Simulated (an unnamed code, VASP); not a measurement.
## Ta27HN27: VASP beside the unnamed code

Aim: how closely do two programs agree when they are given the same cell, functional and k mesh? The structure shown is the end of the VASP relaxation below.

Calculated with the unnamed code; plane waves, with VASP 6.6.1 beside it; single point at PBEsol.

## Step 1: Set-up

The cell holds 55 atoms: 27 Ta, 27 N and 1 H. Cell: a = 8.775 Å, b = 8.775 Å, c = 8.606 Å, α = 90.0°, β = 90.0°, γ = 120.0°. It derives from TaN. Nearest the centre at fractional (0.083, 0.208, 0.167): H55 at 0.21 Å, Ta4 at 1.66 Å, Ta1 at 1.66 Å, Ta13 at 1.96 Å, N46 at 2.08 Å, N47 at 2.09 Å, N31 at 2.32 Å, N28 at 2.32 Å.

Structure file:

```cif
data_structure
_symmetry_space_group_name_H-M 'P 1'
_symmetry_Int_Tables_number 1
_cell_length_a 8.7749
_cell_length_b 8.7749
_cell_length_c 8.6057
_cell_angle_alpha 90.000
_cell_angle_beta 90.000
_cell_angle_gamma 120.000
_cell_volume 573.85
loop_
_atom_site_label
_atom_site_type_symbol
_atom_site_fract_x
_atom_site_fract_y
_atom_site_fract_z
_atom_site_occupancy
Ta1 Ta 0.99505 0.99083 0.16726 1
Ta2 Ta 0.99940 0.99931 0.50082 1
Ta3 Ta 0.99940 0.99933 0.83398 1
Ta4 Ta 0.99516 0.33696 0.16731 1
Ta5 Ta 0.99942 0.33278 0.50085 1
Ta6 Ta 0.99938 0.33267 0.83398 1
Ta7 Ta 0.99936 0.66599 0.16738 1
Ta8 Ta 0.99970 0.66614 0.50092 1
Ta9 Ta 0.99968 0.66616 0.83383 1
Ta10 Ta 0.33300 0.99911 0.16740 1
Ta11 Ta 0.33289 0.99939 0.50095 1
Ta12 Ta 0.33286 0.99931 0.83393 1
Ta13 Ta 0.34134 0.33707 0.16733 1
Ta14 Ta 0.33272 0.33269 0.50083 1
Ta15 Ta 0.33268 0.33266 0.83398 1
Ta16 Ta 0.33303 0.66664 0.16750 1
Ta17 Ta 0.33288 0.66626 0.50102 1
Ta18 Ta 0.33284 0.66614 0.83395 1
Ta19 Ta 0.66537 0.99906 0.16745 1
Ta20 Ta 0.66598 0.99931 0.50085 1
Ta21 Ta 0.66594 0.99931 0.83399 1
Ta22 Ta 0.66606 0.33267 0.16735 1
Ta23 Ta 0.66598 0.33252 0.50089 1
Ta24 Ta 0.66599 0.33249 0.83375 1
Ta25 Ta 0.66604 0.66614 0.16735 1
Ta26 Ta 0.66604 0.66612 0.50094 1
Ta27 Ta 0.66600 0.66611 0.83380 1
N28 N 0.22285 0.10931 0.99984 1
N29 N 0.22300 0.10919 0.33509 1
N30 N 0.22132 0.11050 0.66747 1
N31 N 0.22285 0.44626 0.99993 1
N32 N 0.22295 0.44652 0.33515 1
N33 N 0.22132 0.44351 0.66741 1
N34 N 0.22205 0.77730 0.00076 1
N35 N 0.22208 0.77744 0.33405 1
N36 N 0.22170 0.77719 0.66740 1
N37 N 0.55480 0.11004 0.00073 1
N38 N 0.55478 0.11010 0.33399 1
N39 N 0.55521 0.11066 0.66741 1
N40 N 0.55559 0.44414 0.00052 1
N41 N 0.55547 0.44410 0.33412 1
N42 N 0.55459 0.44364 0.66739 1
N43 N 0.55470 0.77724 0.00078 1
N44 N 0.55482 0.77737 0.33411 1
N45 N 0.55521 0.77722 0.66736 1
N46 N 0.88582 0.10926 0.99997 1
N47 N 0.88566 0.10924 0.33509 1
N48 N 0.88862 0.11064 0.66735 1
N49 N 0.88804 0.44407 0.00057 1
N50 N 0.88797 0.44397 0.33405 1
N51 N 0.88844 0.44380 0.66737 1
N52 N 0.88805 0.77665 0.00051 1
N53 N 0.88801 0.77672 0.33407 1
N54 N 0.88847 0.77721 0.66733 1
H55 H 0.11058 0.22155 0.17172 1
```

## Step 2: VASP: relaxation, PBEsol

This run makes the geometry at which the two programs are then compared.

Lines of VASP's logs that name or quote its potential files are left out.

INCAR

```
SYSTEM = Ta27HN27
PREC = Normal
ENCUT = 400
EDIFF = 1E-05
NELM = 120
ISMEAR = 1
SIGMA = 0.15
LREAL = Auto
ALGO = Fast
GGA = PS
NBANDS = 174
LASPH = .TRUE.
LORBIT = 11
LWAVE = .FALSE.
LCHARG = .FALSE.
KPAR = 6
IBRION = 2
NSW = 60
ISIF = 2
EDIFFG = -0.05
POTIM = 0.4
MAXMIX = 40
ISYM = 0
```

POSCAR

```
Ta27HN27
1.0
    8.7748913127      0.0000000000      0.0000000000
   -4.3874456565      7.5992787924      0.0000000000
    0.0000000000      0.0000000000      8.6056588398
Ta N H
27 27 1
Direct
    0.0041082352      0.0051912133      0.1671527828
   -0.0015160170     -0.0003315556      0.4998315096
    0.0002083235     -0.0000790281      0.8337376392
   -0.0027165318      0.3355167746      0.1653309427
   -0.0018346732      0.3350117851      0.5030615344
    0.0013357967      0.3337574770      0.8311668047
    0.0077033088      0.6689833566      0.1640188865
   -0.0016625173      0.6668955812      0.4963867238
   -0.0002197513      0.6654584690      0.8361832501
    0.3319584862     -0.0071356388      0.1667635857
    0.3311069406      0.0029203771      0.5003906868
    0.3331816628     -0.0028032258      0.8375827005
    0.3365363987      0.3305310383      0.1675331085
    0.3317677058      0.3332713013      0.4970585936
    0.3363136311      0.3307826189      0.8326452191
    0.3336241941      0.6649623979      0.1661104921
    0.3318730452      0.6663154209      0.4972795979
    0.3320628041      0.6661221600      0.8325577367
    0.6664101788     -0.0007713948      0.1684171693
    0.6657502095     -0.0003596383      0.4984550135
    0.6638026538     -0.0033279284      0.8345390165
    0.6630811216      0.3313703670      0.1675015700
    0.6670577075      0.3322802998      0.4953071209
    0.6679666767      0.3340164599      0.8300508857
    0.6674998210      0.6648214921      0.1640493468
    0.6666500073      0.6661969631      0.5004709087
    0.6653915363      0.6714361459      0.8319327232
    0.2195273270      0.1127397977     -0.0008245833
    0.2225157540      0.1102173199      0.3331944936
    0.2217998639      0.1091460486      0.6682440929
    0.2200067778      0.4421555768      0.0001790274
    0.2229351251      0.4438415468      0.3313287923
    0.2213184145      0.4398115606      0.6642708847
    0.2205212664      0.7741957026      0.0000650601
    0.2232798411      0.7801431070      0.3312073128
    0.2212340755      0.7786546549      0.6609551607
    0.5617019021      0.1092723821     -0.0016961747
    0.5574658484      0.1110062805      0.3291978484
    0.5581100716      0.1133623190      0.6656209681
    0.5555532376      0.4457234726     -0.0021120527
    0.5568170040      0.4449689639      0.3317647547
    0.5520857566      0.4438506885      0.6646321397
    0.5580276043      0.7781569858      0.0018176052
    0.5562083454      0.7784696885      0.3315136030
    0.5594266997      0.7824747979      0.6659469367
    0.8873301195      0.1106957119     -0.0011185205
    0.8874719069      0.1114748131      0.3326572258
    0.8921686788      0.1111116418      0.6674194550
    0.8906629972      0.4436529065      0.0033390507
    0.8863831429      0.4423170644      0.3324821096
    0.8867834068      0.4407564149      0.6665851046
    0.8869202375      0.7814416476     -0.0001882411
    0.8862304241      0.7753871875      0.3324398968
    0.8870059524      0.7750288039      0.6645290149
    0.0822214115      0.2069627197      0.2521827802
```

KPOINTS

```
Automatic mesh
0
Gamma
3 3 2
0 0 0
```

The projector-augmented-wave data sets are Ta, N and H (PBE family, release 64).

Command:

```bash
$ mpirun -np 6 vasp_std
```

Numbers of over 12 decimals in the logs are rounded to 6 here.

What it wrote:

```text
[banner, memory and clock lines left out]
running    6 mpi-ranks, on    1 nodes
[...]
|                                                                             |
|           W    W    AA    RRRRR   N    N  II  N    N   GGGG   !!!           |
|           W    W   A  A   R    R  NN   N  II  NN   N  G    G  !!!           |
|           W    W  A    A  R    R  N N  N  II  N N  N  G       !!!           |
|           W WW W  AAAAAA  RRRRR   N  N N  II  N  N N  G  GGG   !            |
|           WW  WW  A    A  R   R   N   NN  II  N   NN  G    G                |
|           W    W  A    A  R    R  N    N  II  N    N   GGGG   !!!           |
|                                                                             |
|     For optimal performance we recommend to set                             |
|       NCORE = 2 up to number-of-cores-per-socket                            |
|     NCORE specifies how many cores store one orbital (NPAR=cpu/NCORE).      |
|     This setting can greatly improve the performance of VASP for DFT.       |
[...]
RMM:  14    -0.646381328246E+03    0.79256E-06   -0.18605E-04  3479   0.221E-02    0.758E-03
RMM:  15    -0.646381331451E+03   -0.32059E-05   -0.36424E-05  2475   0.112E-02
   1 F= -.64638133E+03 E0= -.64637810E+03  d E =-.646381E+03
[... from here on, the cycles between the ionic steps are left out ...]
  12 F= -.64786594E+03 E0= -.64786242E+03  d E =-.306972E-01
  13 F= -.64786658E+03 E0= -.64786305E+03  d E =-.313340E-01
  14 F= -.64788350E+03 E0= -.64787985E+03  d E =-.169278E-01
  15 F= -.64788353E+03 E0= -.64787987E+03  d E =-.169569E-01
  16 F= -.64789011E+03 E0= -.64788643E+03  d E =-.657255E-02
  17 F= -.64789018E+03 E0= -.64788650E+03  d E =-.664344E-02
  18 F= -.64789389E+03 E0= -.64789023E+03  d E =-.370872E-02
  19 F= -.64789398E+03 E0= -.64789033E+03  d E =-.380576E-02
  20 F= -.64789551E+03 E0= -.64789188E+03  d E =-.152915E-02
  21 F= -.64789551E+03 E0= -.64789188E+03  d E =-.152948E-02
  22 F= -.64789650E+03 E0= -.64789286E+03  d E =-.983584E-03
  23 F= -.64789650E+03 E0= -.64789286E+03  d E =-.983831E-03
  24 F= -.64789718E+03 E0= -.64789353E+03  d E =-.688945E-03
 trial-energy change:   -0.000689  1 .order   -0.000672   -0.001251   -0.000093
 step:   1.5442(harm=  1.5442)  dis= 0.00126  next Energy=  -647.897172 (dE=-0.676E-03)
 reached required accuracy - stopping structural energy minimisation
```

Parts of OUTCAR (step 2):

```text
  Total       -5.5487303     -5.3996428    -10.8858166      0.0648504     -0.0848066     -0.0327459
  in kB      -15.4919450    -15.0756959    -30.3929844      0.1810610     -0.2367785     -0.0914260
  external PRESSURE =     -20.3202084 kB  Pullay stress =       0.0000000 kB

 POSITION                                       TOTAL-FORCE (eV/Angst)
 -----------------------------------------------------------------------------------
      4.38427      7.52957      1.43934         0.015957     -0.002060      0.018365
      4.38519      7.59406      4.30990        -0.002915      0.009052     -0.004513
      4.38509      7.59420      7.17693        -0.005581      0.004491     -0.005236
      7.25402      2.56069      1.43981        -0.005840      0.003387      0.010906
      7.30972      2.52889      4.31016        -0.000209     -0.011897     -0.008356
      7.30984      2.52808      7.17696         0.001246      0.001988      0.002163
      5.84731      5.06105      1.44042         0.011464      0.021105      0.000291
      5.84962      5.06215      4.31075        -0.010228      0.011068      0.000010
      5.84938      5.06232      7.17569         0.002116     -0.006750     -0.002170
     -1.46150      7.59249      1.44056         0.014535     -0.008405      0.008534
     -1.46366      7.59462      4.31105         0.007681     -0.012886     -0.004083
     -1.46362      7.59403      7.17655        -0.003140     -0.005951      0.001339
      1.51639      2.56147      1.44000         0.007916     -0.003055      0.001629
      1.45993      2.52822      4.30997        -0.006451      0.003429      0.003906
[...]
-----------------------------------------------------------------------------------
    total drift:                               -0.058598     -0.029289      0.145033

  FREE ENERGIE OF THE ION-ELECTRON SYSTEM (eV)
  ---------------------------------------------------
  free  energy   TOTEN  =      -647.8971844377 eV

  energy  without entropy=     -647.8862298525  energy(sigma->0) =     -647.89353291

 reached required accuracy - stopping structural energy minimisation

[... 1 further part left out ...]
```

This run has no spin polarisation. Its electron count is odd, so without a moment it is a metal by construction. The PAW data sets were made with PBE, which is usual practice but a small mismatch for other functionals. The data set Ta keeps the semicore shell frozen, which is cheaper and a little less accurate.

(Continued in part 2 of 2.)

[Lines on the potential files, build, host, timing and source positions are cut from VASP's logs without a mark.]

[Logs are printed without paths, hosts, clocks, repeated set-up lines and the standing remarks that a program may print on its own settings, such as how far it seeks lower states.]

[Hosts, paths, dates, database ids (printed as entryN), source tags and the programs' standing remarks are cut or masked in the printed files.]
